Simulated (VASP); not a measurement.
# RuN2 (Pnnm) in VASP: a series of runs, part 2 of 2

VASP 6.6.1. Earlier steps stand in the parts before.

### 5 Single point, r2SCAN+D3(BJ)

This run uses another cell than the first one, of 9.19 Å³/atom.

File POSCAR:

```
RuN2
1.0
    4.1132220000      0.0000000000      0.0000000000
    0.0000000000      4.9313010000      0.0000000000
    0.0000000000      0.0000000000      2.7170920000
Ru N
2 4
Direct
    0.0000000000      0.0000000000      0.0000000000
    0.5000000000      0.5000000000      0.5000000000
    0.3793930000      0.9088430000      0.5000000000
    0.1206070000      0.4088430000      0.0000000000
    0.6206070000      0.0911570000      0.5000000000
    0.8793930000      0.5911570000      0.0000000000
```

File INCAR.step1:

```
PREC = Accurate ; ENCUT = 520
ISMEAR = -1 ; SIGMA = 0.05
LREAL = False ; LASPH = True
NELM = 80 ; NBANDS = 33
GGA = PE ; ALGO = Normal
EDIFF = 1E-4 ; LWAVE = True
LCHARG = False
```

File INCAR.step2:

```
PREC = Accurate ; ENCUT = 520
EDIFF = 1E-7 ; ISMEAR = -1
SIGMA = 0.05 ; LREAL = False
LASPH = True ; NELM = 80
ALGO = Normal ; ISIF = 2
LWAVE = False ; LCHARG = False
METAGGA = R2SCAN ; LMIXTAU = True
IVDW = 12 ; VDW_S6 = 1.0
VDW_S8 = 0.78981345 ; VDW_A1 = 0.49484001
VDW_A2 = 5.73083694 ; NBANDS = 33
ISTART = 1
```

File KPOINTS:

```
regular mesh
0
Gamma
  6 5 8
```

Potentials or basis: VASP PAW PBE potentials, release 64 (Ru_pv, N).

The run is started by

```console
> cat potpaw_PBE.64/Ru_pv/POTCAR potpaw_PBE.64/N/POTCAR > POTCAR
> cp INCAR.step1 INCAR
> mpirun -np 1 vasp_std > vasp.out
> cp INCAR.step2 INCAR
> mpirun -np 1 vasp_std > vasp.out
```

OUTCAR:

```text
PREC = Accurate
   ENCUT = 520
   EDIFF = 1E-7
   ISMEAR = -1
   LREAL = False
   LASPH = True
   NELM = 80
   ISIF = 2
   METAGGA = R2SCAN
   IVDW = 12
   ISTART = 1
 IVDW          = 12

 ion  position               nearest neighbor table
   1  0.000  0.000  0.000-   4 2.08   6 2.08   5 2.12   3 2.12   3 2.12   5 2.12
   2  0.500  0.500  0.500-   3 2.08   5 2.08   4 2.12   6 2.12   4 2.12   6 2.12
   3  0.379  0.909  0.500-   5 1.34   2 2.08   1 2.12   1 2.12
   4  0.121  0.409  0.000-   6 1.34   1 2.08   2 2.12   2 2.12
   5  0.621  0.091  0.500-   3 1.34   2 2.08   1 2.12   1 2.12
   6  0.879  0.591  0.000-   4 1.34   1 2.08   2 2.12   2 2.12

  LATTYP: Found a simple orthorhombic cell.
 ALAT       =     2.7170920000
 B/A-ratio  =     1.5138324356
 C/A-ratio  =     1.8149186704

  Lattice vectors:

 A1 = (   0.0000000000,   0.0000000000,   2.7170920000)
 A2 = (   4.1132220000,   0.0000000000,   0.0000000000)
 A3 = (   0.0000000000,   4.9313010000,   0.0000000000)

Analysis of symmetry for initial positions (statically):
=====================================================================
 Subroutine PRICEL returns:
 Original cell was already a primitive cell.

 Routine SETGRP: Setting up the symmetry group for a
 simple orthorhombic supercell.

 Subroutine GETGRP returns: Found  8 space group operations
 (whereof  4 operations were pure point group operations)
 out of a pool of  8 trial point group operations.

The static configuration has the point symmetry C_2h.
 The point group associated with its full space group is D_2h.

Analysis of symmetry for dynamics (positions and initial velocities):
=====================================================================
 Subroutine PRICEL returns:
 Original cell was already a primitive cell.

 Routine SETGRP: Setting up the symmetry group for a
 simple orthorhombic supercell.

 Subroutine GETGRP returns: Found  8 space group operations
 (whereof  4 operations were pure point group operations)
 out of a pool of  8 trial point group operations.

The dynamic configuration has the point symmetry C_2h.
 The point group associated with its full space group is D_2h.

 Subroutine INISYM returns: Found  8 space group operations
 (whereof  4 operations are pure point group operations),
 and found     1 'primitive' translations

----------------------------------------------------------------------------------------

                                     Primitive cell

  volume of cell :      55.1122

  direct lattice vectors                    reciprocal lattice vectors
     4.113222000  0.000000000  0.000000000     0.243118412  0.000000000  0.000000000
     0.000000000  4.931301000  0.000000000     0.000000000  0.202786242  0.000000000
     0.000000000  0.000000000  2.717092000     0.000000000  0.000000000  0.368040537

  length of vectors
     4.113222000  4.931301000  2.717092000     0.243118412  0.202786242  0.368040537

  position of ions in fractional coordinates (direct lattice)
     0.000000000  0.000000000  0.000000000
     0.500000000  0.500000000  0.500000000
     0.379393000  0.908843000  0.500000000
     0.120607000  0.408843000  0.000000000
     0.620607000  0.091157000  0.500000000
     0.879393000  0.591157000  0.000000000

[... 38 lines left out ...]
  0.166667  0.000000  0.000000      2.000000
  0.333333  0.000000  0.000000      2.000000
  0.500000  0.000000  0.000000      1.000000
  0.000000  0.200000  0.000000      2.000000
  0.166667  0.200000  0.000000      4.000000
[... 16 lines left out ...]
  0.333333  0.400000  0.125000      8.000000
  0.500000  0.400000  0.125000      4.000000
 [... further k-points ...]
   k-points           NKPTS =     60   k-points in BZ     NKDIM =     60   number of bands    NBANDS=     33
   number of dos      NEDOS =    301   number of ions     NIONS =      6
   total plane-waves  NPLWV =  25600
   dimension x,y,z NGX =    32 NGY =   40 NGZ =   20
   dimension x,y,z NGXF=    64 NGYF=   80 NGZF=   40
   ions per type =               2   4
   NGX,Y,Z   is equivalent  to a cutoff of  12.93, 13.48, 12.24 a.u.
   NGXF,Y,Z  is equivalent  to a cutoff of  25.87, 26.97, 24.47 a.u.
 SYSTEM =  unknown system
   PREC   = accura    normal or accurate (medium, high low for compatibility)
   ISTART =      1    job   : 0-new  1-cont  2-samecut
   ICHARG =      0    charge: 1-file 2-atom 10-const
   ISPIN  =      1    spin polarized calculation?
   LNONCOLLINEAR =      F non collinear calculations
   LSORBIT =      F    spin-orbit coupling
   LASPH  =      T    aspherical Exc in radial PAW
   ENCUT  =  520.0 eV  38.22 Ry    6.18 a.u.   7.65  9.17  5.05*2*pi/ulx,y,z
   NELM   =     80;   NELMIN=  2; NELMDL=  0     # of ELM steps
   EDIFF  = 0.1E-06   stopping-criterion for ELM
   LREAL  =      F    real-space projection
   EDIFFG = 0.1E-05   stopping-criterion for IOM
   NSW    =      0    number of steps for IOM
   IBRION =     -1    ionic relax: 0-MD 1-quasi-New 2-CG
   NFREE  =      0    steps in history (QN), initial steepest desc. (CG)
   ISIF   =      2    stress and relaxation
   ISYM   =      2    0-nonsym 1-usesym 2-fastsym
   POTIM  = 0.5000    time-step for ionic-motion
   TEBEG  =    0.0;   TEEND  =   0.0 temperature during run
   PSTRESS=    0.0 pullay stress
   NELECT =      48.0000    total number of electrons
   NUPDOWN=      -1.0000    fix difference up-down
   EMIN   =  10.00;   EMAX   =-10.00  energy-range for DOS
   EFERMI =   0.00;   METHOD = LEGACY
   ISMEAR =    -1;   SIGMA  =   0.05  broadening in eV -4-tet -1-fermi 0-gaus
   EFERMI_NEDOS =   21; number of points for ismear=-14 and -15
   IALGO  =     38    algorithm
   IMIX   =      4    mixing-type and parameters
     AMIX     =   0.40;   BMIX     =  1.00
     AMIX_MAG =   1.60;   BMIX_MAG =  1.00
  volume/ion in A,a.u.               =       9.19        61.99
  Fermi-wavevector in a.u.,A,eV,Ry     =   1.563409  2.954414 33.256004  2.444247
  Thomas-Fermi vector in A             =   2.666184
   LORBIT       =      0    0 simple, 1 ext, 2 COOP (PROOUT), +10 PAW based schemes
   METAGGA = R2SCAN    functional components
   LHFCALC =     F    Hartree Fock is set to
   AEXX    =    0.0000 exact exchange contribution
   IVDW    =    12    specifies the selected vdW correction
   LEPSILON=     F    determine dielectric tensor
   LRPA    =     F    only Hartree local field effects (RPA)
 non-spin polarized calculation
  energy-cutoff  :      520.00
  volume of cell :       55.11
 maximum number of plane-waves:      1506
 NGX is ok and might be reduce to    32
   NGX = 15   NGY = 19   NGZ = 11

 number of electron      48.0000007 magnetization

 Free energy of the ion-electron system (eV)
  ---------------------------------------------------
  ext. energy  EPLUGINS =         0.00000000
  ---------------------------------------------------
  free energy    TOTEN  =       -85.98482212 eV

  energy without entropy =      -85.96753084  energy(sigma->0) =      -85.97617648

 E-fermi :   9.1322     XC(G=0): -14.0730

 val. band max:        9.1238156304   @ k =   0.0000   0.2000   0.3750
 cond. band min:       9.1567066184   @ k =   0.3333   0.4000   0.0000
 fundamental gap:      0.0328909881
 Fermi energy:         9.1321512835

 k-point     1 :       0.0000    0.0000    0.0000
  band No.  band energies     occupation
      1     -34.8790      2.00000
      2     -34.8789      2.00000
      3     -34.8639      2.00000
      4     -34.8585      2.00000
      5     -34.6380      2.00000
      6     -34.5874      2.00000
[... 853 lines left out ...]
     32      18.2127      0.00000
     33      18.8695      0.00000

 [... further k-points ...]

------------------------ aborting loop because EDIFF is reached ----------------------------------------

 Edisp (eV)   -0.83439

 E8    (eV) :    -0.2368

  FORCE on cell =-STRESS in cart. coord.  units (eV):
  Direction    XX          YY          ZZ          XY          YZ          ZX
  --------------------------------------------------------------------------------------
  -------------------------------------------------------------------------------------
  Total      -3.67177    -3.57974    -2.20093     0.00000     0.00000     0.00000
  in kB    -106.74259  -104.06739   -63.98359     0.00000     0.00000     0.00000
  external pressure =      -91.60 kB  Pullay stress =        0.00 kB

 VOLUME and BASIS-vectors are now :
 -----------------------------------------------------------------------------
  energy-cutoff  :      520.00
  volume of cell :       55.11
      direct lattice vectors                 reciprocal lattice vectors
     4.113222000  0.000000000  0.000000000     0.243118412  0.000000000  0.000000000
     0.000000000  4.931301000  0.000000000     0.000000000  0.202786242  0.000000000
     0.000000000  0.000000000  2.717092000     0.000000000  0.000000000  0.368040537

 POSITION                                       TOTAL-FORCE (eV/Angst)
 -----------------------------------------------------------------------------------
      0.00000      0.00000      0.00000         0.000000      0.000000      0.000000
      2.05661      2.46565      1.35855         0.000000      0.000000      0.000000
      1.56053      4.48178      1.35855        -0.066263      0.109219      0.000000
      0.49608      2.01613      0.00000         0.066263      0.109219     -0.000000
      2.55269      0.44952      1.35855         0.066263     -0.109219     -0.000000
      3.61714      2.91517      0.00000        -0.066263     -0.109219      0.000000
 -----------------------------------------------------------------------------------
    total drift:                               -0.000000     -0.000000     -0.000000

  FREE ENERGIE OF THE ION-ELECTRON SYSTEM (eV)
  ---------------------------------------------------
  free  energy   TOTEN  =       -86.8192150459 eV

  energy  without entropy=      -86.8019237683  energy(sigma->0) =      -86.81056941
```

Run time: 2.1 min. Hardware: 1 thread of Intel Xeon 6975P-C (Granite Rapids), shared host; peak memory 0.23 GiB.

Results:

* Free energy: -86.8192 eV
* Pressure: -9.2 GPa
* Largest force: 0.128 eV/Å
* Band gap on the k mesh: zero (bands 24 and 25 overlap by 0.94 eV)
* Dispersion energy per atom: -0.139 eV

Forces on the atoms (eV/Å):
```
Ru   0.000  0.000  0.000
Ru   0.000  0.000  0.000
N   -0.066  0.109  0.000
N    0.066  0.109  0.000
N    0.066 -0.109  0.000
N   -0.066 -0.109  0.000
```

Stress tensor (GPa, compression positive):
```
-10.67   0.00   0.00
  0.00 -10.41   0.00
  0.00   0.00  -6.40
```

Levels at points of the mesh, in eV from the Fermi level:
```csv
k point,band 20,band 21,band 22,band 23,band 24,band 25,band 26,band 27,band 28,band 29
"(0.00, 0.00, 0.00)",-2.64,-2.19,-1.66,-1.08,-0.34,-0.24,0.13,4.45,5.63,5.73
"(0.50, 0.00, 0.00)",-2.18,-0.75,-0.75,-0.38,-0.38,2.17,2.17,2.77,2.77,4.90
"(0.00, 0.00, 0.50)",-2.42,-0.78,-0.78,0.67,0.67,1.75,1.75,3.39,3.39,4.71
"(0.50, 0.00, 0.50)",-3.70,-1.88,-1.88,-0.58,-0.58,2.49,2.49,4.68,4.68,7.06
```

Caveat: the cell stands under tension; the PAW data sets were made with another functional, which shifts forces and pressure a little.

### 6 The runs side by side

| cell | gap on the mesh (eV) | pressure (GPa) | largest force (eV/Å) |
| --- | --- | --- | --- |
| a = 4.029, b = 4.831, c = 2.662 Å, 6 atoms | none | 12.9 | 0.71 |
| a = 4.058, b = 4.865, c = 2.680 Å, 6 atoms | none | 4.7 | 0.46 |
| a = 4.086, b = 4.898, c = 2.699 Å, 6 atoms | none | -2.6 | 0.23 |
| a = 4.113, b = 4.931, c = 2.717 Å, 6 atoms | none | -9.2 | 0.13 |

Alike in all rows: task single point; level r2SCAN+D3(BJ); potentials or basis VASP PAW PBE potentials, release 64 (Ru_pv, N); no spin polarisation; k mesh 6 × 5 × 8; cutoff (eV) 520; smearing fermi-dirac 0.05 eV.

Caveats: the PAW data sets were made with another functional, which shifts forces and pressure a little; the cell stands under pressure (at least some runs); the cell stands under tension (at least some runs).

Total energies depend on the potentials used, so only differences within one code and one set of settings carry meaning.
